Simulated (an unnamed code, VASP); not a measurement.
# Si97Ge64 (amorphous Si0.6Ge0.4) in two plane-wave programs

Wanted: the spread between two codes on one cell, functional and k mesh. The structure shown is the start of the unnamed-code relaxation below; VASP solves that cell, so the two are compared at the walk's first step.

Method: plane waves, with VASP 6.6.1 beside it; r2SCAN, in the unnamed code.

## Step 1: The structure

The cell holds 161 atoms: 97 Si and 64 Ge. Cell: a = 15.693 Å, b = 15.336 Å, c = 15.026 Å, α = 91.7°, β = 90.4°, γ = 91.1°. As first built, before any earlier steps moved the atoms or strained the cell (in the runner's words): 161 atoms (97 Si, 64 Ge) placed at random at 3.62 g/cm^3, melted at 3500 K for 10 ps at fixed volume with the Tersoff potential (Tersoff, Phys. Rev. B 39, 5566 (1989)). Quenched from 3500 K to 700 K at 10 K/ps and fixed volume, held 5 ps.

## Step 2: unnamed code: relaxation, r2SCAN

The unnamed code runs on its PAW soft_1 files.

The two programs are compared at the cell with which this relaxation starts, whose forces are those of its first step.

input.yaml reads:

```yaml
crystal:
  lattice:
    - [15.69219, -0.14785, -0.06045]
    - [-0.14785, 15.33391, -0.2268]
    - [-0.06045, -0.2268, 15.02373]
  atoms:
    - { symbol: Si, position: [0.1742, 0.7188, 0.1741] }
    - { symbol: Si, position: [0.09695, 0.92225, 0.99281] }
    - { symbol: Si, position: [0.3094, 0.61741, 0.50359] }
    - { symbol: Si, position: [0.35358, 0.29398, 0.71044] }
    - { symbol: Si, position: [0.60199, 0.78964, 0.23317] }
    - { symbol: Si, position: [0.24241, 0.62648, 0.88881] }
    - { symbol: Si, position: [0.10583, 0.32283, 0.81922] }
    - { symbol: Si, position: [0.14526, 0.13567, 0.27578] }
    - { symbol: Si, position: [0.10178, 0.91863, 0.62885] }
    - { symbol: Si, position: [0.14249, 0.51709, 0.64703] }
    - { symbol: Si, position: [0.54374, 0.54729, 0.35776] }
    - { symbol: Si, position: [0.57972, 0.86538, 0.63945] }
    - { symbol: Si, position: [0.24019, 0.48664, 0.29646] }
    - { symbol: Si, position: [0.17316, 0.68622, 0.44098] }
    - { symbol: Si, position: [0.55558, 0.21389, 0.63166] }
    - { symbol: Si, position: [0.88636, 0.14625, 0.40796] }
    - { symbol: Si, position: [0.72037, 0.0167, 0.25139] }
    - { symbol: Si, position: [0.65032, 0.38106, 0.95242] }
    - { symbol: Si, position: [0.26257, 0.15228, 0.50598] }
    - { symbol: Si, position: [0.53306, 0.3883, 0.34737] }
    - { symbol: Si, position: [0.04008, 0.77092, 0.65692] }
    - { symbol: Si, position: [0.4184, 0.9332, 0.47627] }
    - { symbol: Si, position: [0.58051, 0.13956, 0.39246] }
    - { symbol: Si, position: [0.13311, 0.09603, 0.43048] }
    - { symbol: Si, position: [0.41437, 0.75387, 0.04846] }
    - { symbol: Si, position: [0.44048, 0.82598, 0.58623] }
    - { symbol: Si, position: [0.33048, 0.41581, 0.8085] }
    - { symbol: Si, position: [0.52705, 0.70452, 0.53955] }
    - { symbol: Si, position: [0.70846, 0.81163, 0.12193] }
    - { symbol: Si, position: [0.33204, 0.29812, 0.15581] }
[... 125 atom lines left out ...]
    - { symbol: Ge, position: [0.0028, 0.1629, 0.63374] }
    - { symbol: Ge, position: [0.65073, 0.67637, 0.3343] }
    - { symbol: Ge, position: [0.17728, 0.84159, 0.39429] }
    - { symbol: Ge, position: [0.41497, 0.34968, 0.44888] }
    - { symbol: Ge, position: [0.4614, 0.09009, 0.67824] }
    - { symbol: Ge, position: [0.34733, 0.98192, 0.93791] }
kpoints:
  mp_grid: { grid: [1, 1, 1] }
hamiltonian:
  xc: r2scan
  pseudopotentials: { kind: paw, paw: { folder: soft_1 } }
scf:
  occupations: { method: gaussian, width: 0.025 }
output:
  forces: true
  eigenvalues: true
  stress: true
relax:
  f_tol: 0.05
  max_steps: 70
```

Started as:

```sh
> dft run input.yaml --threads 16 --pin off --max-ram 31232MiB --backend cpu --events-out ev --progress --plain --runs-dir out
```

Numbers of over 12 decimals in the logs are rounded to 6 here.

The program printed:

```text
Warning: output.stress: scf.convergence.dr2_threshold = 1e-7 eV (the SCF's general default) is looser than the 1.08e-8 eV advised for a printed stress (1e-10 eV for each atom of the cell: 161, of which 108 are counted). What an SCF threshold leaves in a stress goes as its square root, and in the free energy as the threshold itself, and one threshold admits the most on a small cell: [figures from the program's tests c [...]
Engine: dft, aarch64-unknown-linux-gnu
Pseudopotentials: kind: paw
Pseudopotential: Si, paw, valence charge 4, recommended cutoff 500 eV (meta_gga), soft_1/Si.paw
Pseudopotential: Ge, paw, valence charge 14, recommended cutoff 500 eV (meta_gga), soft_1/Ge.paw
Functional definition: r2SCAN
  parameter k0 = 0.174
  parameter k1 = 0.065
  parameter a1 = 4.9479
  exchange = r2scan_x(k0 = k0, k1 = k1, a1 = a1)
  correlation = r2scan_c
Crystal: 161 atoms, lattice volume = 3613.854 Å³
Basis set: ecut = 500 eV, 91835 PW (Γ), exchange–correlation on 480×480×480 points (64 copies of the dense FFT grid, shifted against one another)
Bands: 803, of which v1, the nominal top of the filled ones, is band 642 counted from 1 (641 counted from 0)
Symmetry: 1 space group operations
Space group: P1 (ITA 1), of the structure as read, at distance tolerance 1.5e-4 Å
k-points: 1
Non-local potential: Si, projectors of the file, l = 0: 2, l = 1: 2, l = 2: 1
Non-local potential: Ge, projectors of the file, l = 0: 2, l = 1: 2, l = 2: 3, l = 3: 1
PAW form: soft (Blöchl's): semilocal exchange-correlation on the pseudo side does not see the compensation charge
PAW frozen core: Si, regenerated for the run's functional (the file was generated under x = pbe(κ = 0.804, μ = 0.219515), c = pbe(β = 0.066725))
PAW frozen core: Ge, regenerated for the run's functional (the file was generated under x = pbe(κ = 0.804, μ = 0.219515), c = pbe(β = 0.066725))
PAW one-centre angular grid: Si, 302 points (default); XC on 160 Gauss nodes
PAW one-centre angular grid: Ge, 590 points (default); XC on 160 Gauss nodes
Initial density: superposition of atomic densities (chi_scale 0.1, normalization cell, long waves kept (reshape's long-wave potential 0.20 eV rms))
Initial wavefunctions: pseudopotential atomic-orbital guess
Functional: x = r2scan, c = r2scan; τ floored in thin density (d = 2e-4 eV/Å³)
SCF iter   1: F=—  HF=-337335.703226 eV  |F-HF|=—  |Δ(HF+E_count)|=         —  Δρ=3.78e-2  dr2=6.82e1  dr2_τ=6.35e-1  ethr=3.10e-3  ⟨swp⟩=6.0  Hψ=3168  notcnv=0  defer=106
preconditioner: auto → Resta (q_TF=auto, 2.296 Å⁻¹)  ε∞=4.8  [insulator: Δε(μ)=0.234 eV  Ē_g=8.088 eV  σ=0.025 eV  W_gap=1.00  n_scr=734 (ndim 8)  ℏωp=15.7 eV  f_vac=0.002  D(μ)=0.00/eV (n_scr^D=0)  ε∞_Penn≈4.8]
SCF iter   2: F=—  HF=-337333.461760 eV  |F-HF|=—  |Δ(HF+E_count)|=    2.24e0  Δρ=2.30e-2  dr2=1.88e1  dr2_τ=4.74e-2  ethr=3.10e-3  ⟨swp⟩=2.0  Hψ=929  notcnv=0  defer=156
SCF iter   3: F=—  HF=-337335.154111 eV  |F-HF|=—  |Δ(HF+E_count)|=    1.69e0  Δρ=7.43e-3  dr2=1.06e1  dr2_τ=2.42e-2  ethr=1.46e-3  ⟨swp⟩=4.0  Hψ=1765  notcnv=0  defer=153
SCF iter   4: F=—  HF=-337334.586815 eV  |F-HF|=—  |Δ(HF+E_count)|=   5.67e-1  Δρ=2.30e-3  dr2=1.67e0  dr2_τ=4.37e-3  ethr=8.25e-4  ⟨swp⟩=5.0  Hψ=824  notcnv=0  defer=153
SCF iter   5: F=—  HF=-337334.501201 eV  |F-HF|=—  |Δ(HF+E_count)|=   8.56e-2  Δρ=1.11e-3  dr2=2.33e-1  dr2_τ=7.11e-4  ethr=1.30e-4  ⟨swp⟩=2.0  Hψ=929  notcnv=0  defer=156
SCF iter   6: F=—  HF=-337334.505268 eV  |F-HF|=—  |Δ(HF+E_count)|=   4.07e-3  Δρ=5.75e-4  dr2=7.34e-2  dr2_τ=1.86e-4  ethr=1.81e-5  ⟨swp⟩=2.0  Hψ=1120  notcnv=0  defer=156
SCF iter   7: F=—  HF=-337334.506129 eV  |F-HF|=—  |Δ(HF+E_count)|=   8.61e-4  Δρ=2.70e-4  dr2=1.75e-2  dr2_τ=5.15e-5  ethr=5.71e-6  ⟨swp⟩=2.0  Hψ=804  notcnv=0  defer=156
SCF iter   8: F=—  HF=-337334.506029 eV  |F-HF|=—  |Δ(HF+E_count)|=   1.01e-4  Δρ=1.15e-4  dr2=2.63e-3  dr2_τ=9.34e-6  ethr=1.36e-6  ⟨swp⟩=2.0  Hψ=1297  notcnv=0  defer=156
[...]
- { symbol: Si, position: [0.910515, 0.586381, 0.930280] }
    - { symbol: Si, position: [0.668057, 0.983519, 0.852281] }
    - { symbol: Si, position: [0.230294, 0.265990, 0.615699] }
    - { symbol: Si, position: [0.00557097, 0.529794, 0.214094] }
    - { symbol: Si, position: [0.033859, 0.580132, 0.846962] }
    - { symbol: Si, position: [0.095142, 0.826080, 0.251309] }
    - { symbol: Si, position: [0.815512, 0.391844, 0.375314] }
    - { symbol: Si, position: [0.886904, 0.184858, 0.891416] }
    - { symbol: Si, position: [0.245156, 0.101482, 0.036622] }
    - { symbol: Si, position: [0.584961, 0.497167, 0.875278] }
    - { symbol: Si, position: [0.887169, 0.932213, 0.918005] }
    - { symbol: Si, position: [0.778177, 0.222822, 0.782946] }
    - { symbol: Si, position: [0.902410, 0.257158, 0.168421] }
    - { symbol: Si, position: [0.440379, 0.461145, 0.911331] }
    - { symbol: Si, position: [0.221068, 0.087838, 0.779876] }
    - { symbol: Si, position: [0.332395, 0.648638, 0.662151] }
    - { symbol: Si, position: [0.646508, 0.224017, 0.505675] }
    - { symbol: Si, position: [0.723138, 0.963118, 0.102578] }
    - { symbol: Si, position: [0.982944, 0.011102, 0.671541] }
    - { symbol: Si, position: [0.757453, 0.860751, 0.881243] }
    - { symbol: Si, position: [0.671034, 0.176159, 0.017335] }
    - { symbol: Si, position: [0.090884, 0.948677, 0.468356] }
    - { symbol: Si, position: [0.826574, 0.167997, 0.035798] }
    - { symbol: Si, position: [0.620047, 0.506702, 0.510639] }
[...]
- { symbol: Si, position: [0.131349, 0.563117, 0.966046] }
    - { symbol: Si, position: [0.377801, 0.718012, 0.309761] }
    - { symbol: Si, position: [0.924357, 0.431904, 0.488523] }
    - { symbol: Si, position: [0.689382, 0.758837, 0.975013] }
    - { symbol: Si, position: [0.632060, 0.269187, 0.759678] }
    - { symbol: Si, position: [0.282136, 0.805069, 0.107285] }
    - { symbol: Si, position: [0.556379, 0.984845, 0.427946] }
    - { symbol: Si, position: [0.476632, 0.044340, 0.027405] }
    - { symbol: Ge, position: [0.331257, 0.864018, 0.356695] }
    - { symbol: Ge, position: [0.987238, 0.310530, 0.922132] }
    - { symbol: Ge, position: [0.529585, 0.465943, 0.629313] }
    - { symbol: Ge, position: [0.340916, 0.034085, 0.572927] }
    - { symbol: Ge, position: [0.462595, 0.025557, 0.196867] }
    - { symbol: Ge, position: [0.235255, 0.642062, 0.296829] }
    - { symbol: Ge, position: [0.942079, 0.902367, 0.421221] }
    - { symbol: Ge, position: [0.425095, 0.891431, 0.826286] }
    - { symbol: Ge, position: [0.662479, 0.549421, 0.112477] }
    - { symbol: Ge, position: [0.870655, 0.00972532, 0.320290] }
    - { symbol: Ge, position: [0.378090, 0.624860, 0.955586] }
    - { symbol: Ge, position: [0.056167, 0.347618, 0.453931] }
    - { symbol: Ge, position: [0.687444, 0.169529, 0.274911] }
    - { symbol: Ge, position: [0.690839, 0.600726, 0.952135] }
    - { symbol: Ge, position: [0.885732, 0.432733, 0.961155] }
    - { symbol: Ge, position: [0.993794, 0.820359, 0.930907] }
    - { symbol: Ge, position: [0.065984, 0.629204, 0.096922] }
    - { symbol: Ge, position: [0.816261, 0.683280, 0.538612] }
    - { symbol: Ge, position: [0.038573, 0.451886, 0.740406] }
    - { symbol: Ge, position: [0.488793, 0.617971, 0.831607] }
    - { symbol: Ge, position: [0.826437, 0.247022, 0.307477] }
    - { symbol: Ge, position: [0.758912, 0.010820, 0.596773] }
    - { symbol: Ge, position: [0.620791, 0.254066, 0.151269] }
    - { symbol: Ge, position: [0.106748, 0.176467, 0.049024] }
[...]
- { symbol: Ge, position: [0.442445, 0.180360, 0.936352] }
    - { symbol: Ge, position: [0.648572, 0.739283, 0.710319] }
    - { symbol: Ge, position: [0.00254723, 0.162957, 0.632624] }
    - { symbol: Ge, position: [0.649241, 0.677294, 0.335474] }
    - { symbol: Ge, position: [0.177491, 0.841044, 0.393670] }
    - { symbol: Ge, position: [0.413563, 0.352016, 0.450074] }
    - { symbol: Ge, position: [0.461158, 0.092564, 0.678235] }
    - { symbol: Ge, position: [0.348247, 0.976667, 0.944505] }
```

Run time: 13 min. Hardware: 16 threads of Arm Neoverse V2, shared host; peak memory 13 GiB.

## Step 3: VASP: single point, r2SCAN, start cell

The same cell, functional, mesh and smearing now go to VASP, with its own data sets.

Lines of VASP's logs that name or quote its potential files are left out.

INCAR reads:

```
SYSTEM = Si97Ge64
PREC = Accurate
ENCUT = 450
EDIFF = 1E-06
NELM = 120
ISMEAR = 0
SIGMA = 0.025
LREAL = Auto
ALGO = Normal
METAGGA = R2SCAN
LASPH = .TRUE.
NBANDS = 768
LORBIT = 11
LWAVE = .FALSE.
LCHARG = .FALSE.
ISIF = 2
GGA_COMPAT = .FALSE.
EFERMI = MIDGAP
LMIXTAU = .TRUE.
NCORE = 4
```

POSCAR reads:

```
Si97Ge64
1.0
   15.6921900000     -0.1478500000     -0.0604500000
   -0.1478500000     15.3339100000     -0.2268000000
   -0.0604500000     -0.2268000000     15.0237300000
Si Ge
97 64
Direct
    0.1742012608      0.7188017856      0.1741015521
    0.0969507856      0.9222503424      0.9928111762
    0.3093976490      0.6174132456      0.5035921447
    0.3535778881      0.2939826917      0.7104393555
    0.6019901346      0.7896412046      0.2331698539
    0.2424106488      0.6264822540      0.8888098960
    0.1058330396      0.3228299983      0.8192183599
    0.1452588495      0.1356681706      0.2757804113
    0.1017788692      0.9186288143      0.6288516599
    0.1424890138      0.5170901085      0.6470290332
    0.5437382410      0.5472923570      0.3577603487
    0.5797215649      0.8653786875      0.6394491950
    0.2401876413      0.4866370137      0.2964569130
    0.1731571456      0.6862187212      0.4409824827
    0.5555826071      0.2138921823      0.6316604276
    0.8863570991      0.1462492445      0.4079579183
    0.7203689312      0.0167029861      0.2513912683
    0.6503180141      0.3810612499      0.9524223622
    0.2625701948      0.1522819237      0.5059801999
    0.5330619271      0.3883025715      0.3473698354
    0.0400830749      0.7709198385      0.6569185975
    0.4183969121      0.9331982425      0.4762693056
    0.5805090716      0.1395624905      0.3924620947
    0.1331121137      0.0960298877      0.4304807265
    0.4143710216      0.7538687213      0.0484584157
    0.4404776217      0.8259786019      0.5862298390
    0.3304797911      0.4158123536      0.8084998696
    0.5270506865      0.7045231302      0.5395495033
    0.7084588173      0.8116324391      0.1219274157
    0.3320375143      0.2981190071      0.1558125085
[... 125 atom lines left out ...]
    0.0027971737      0.1628968361      0.6337383653
    0.6507319935      0.6763721739      0.3343003341
    0.1772769479      0.8415880293      0.3942888055
    0.4149729983      0.3496799156      0.4488827024
    0.4614027518      0.0900907647      0.6782419800
    0.3473303258      0.9819198502      0.9379092636
```

KPOINTS reads:

```
Automatic mesh
0
Gamma
1 1 1
0 0 0
```

The projector-augmented-wave data sets are Si and Ge_d (PBE family, release 64).

Started as:

```sh
> mpirun -np 16 vasp_gam
```

The program printed:

```text
[banner, memory and clock lines left out]
running   16 mpi-ranks, on    1 nodes
[...]
|                                                                             |
|               ----> ADVICE to this user running VASP <----                  |
|                                                                             |
|     You enforced a specific xc type in the INCAR file but a different       |
|     [... a line on the potential file left out ...]
|     I HOPE YOU KNOW WHAT YOU ARE DOING!                                     |
|                                                                             |

 LDA part: xc-table for (None), standard interpolation
 POSCAR, INCAR and KPOINTS ok, starting setup
[...]
entering main loop
       N       E                     dE             d eps       ncg     rms          rms(c)
DAV:   1     0.263104969802E+05    0.26310E+05   -0.43866E+05  1608   0.359E+03
DAV:   2     0.432543640445E+04   -0.21985E+05   -0.21367E+05  1536   0.912E+02
DAV:   3    -0.969951393563E+03   -0.52954E+04   -0.49994E+04  1728   0.277E+02
DAV:   4    -0.179113725280E+04   -0.82119E+03   -0.77826E+03  1880   0.110E+02
[...]
DAV:  27    -0.169729103216E+04   -0.26631E-05   -0.80255E-06  1440   0.899E-03    0.338E-03
DAV:  28    -0.169729103353E+04   -0.13683E-05   -0.10351E-06   992   0.235E-03    0.332E-03
DAV:  29    -0.169729103297E+04    0.55207E-06   -0.25129E-07   848   0.194E-03
   1 F= -.16972910E+04 E0= -.16972910E+04  d E =-.253143E-07
```

Parts of OUTCAR (step 3):

```text
  FREE ENERGIE OF THE ION-ELECTRON SYSTEM (eV)
  ---------------------------------------------------
  free  energy   TOTEN  =     -1697.2910329743 eV

  energy  without entropy=    -1697.2910329490  energy(sigma->0) =    -1697.29103296
```

The run ends at a pressure of -4.35 GPa, with forces up to 0.34 eV/Å.

## Step 4: Comparison

Known differences besides the potentials themselves: VASP keeps PBE cores, the unnamed code makes them for the functional; the cutoff is 500 eV in the unnamed code and 450 eV in VASP (PREC = Accurate, projectors in real space). Total energies have different zeros and are not compared.

Forces on 9 of the 161 atoms, those with the largest forces and the largest differences (eV/Å; atoms numbered as in POSCAR):

```tsv
atom	unnamed code x, y, z	VASP x, y, z
Si26	0.321, 0.041, -0.044	0.331, 0.044, -0.048
Si28	-0.300, 0.005, -0.026	-0.312, 0.006, -0.028
Si43	0.224, 0.147, 0.042	0.247, 0.158, 0.043
Si60	-0.037, 0.015, 0.277	-0.037, 0.026, 0.294
Si72	-0.080, -0.153, -0.062	-0.101, -0.168, -0.059
Si87	-0.249, -0.002, 0.216	-0.264, -0.013, 0.220
Si89	0.112, -0.005, -0.265	0.105, -0.006, -0.284
Ge134	0.195, 0.000, 0.250	0.195, 0.000, 0.245
Ge161	0.027, -0.105, 0.076	0.021, -0.081, 0.073
```

The forces differ by 8.7 meV/Å r.m.s., which is 9.0 % of the r.m.s. force of 0.097 eV/Å (both taken over all components).

## Step 5: Outcome

```
r.m.s. force difference (single point, r2SCAN, start cell) : 8.7 meV/Å
```

**Reading.** The r.m.s. force difference is 8.7 meV/Å (single point, r2SCAN, start cell), within the 12 meV/Å picked in this series as the mark of a large difference. Such differences can come from data sets, numerical settings and the points named under the comparisons, not from the functional's error against experiment.

[Lines on the potential files, build, host, timing and source positions are cut from VASP's logs without a mark.]

[Logs are printed without paths, hosts, clocks, repeated set-up lines and the standing remarks that a program may print on its own settings, such as how far it seeks lower states.]

[Hosts, paths, dates, database ids (printed as entryN), source tags and the programs' standing remarks are cut or masked in the printed files.]

[VASP runs that did not converge can be left out without a line of their own.]
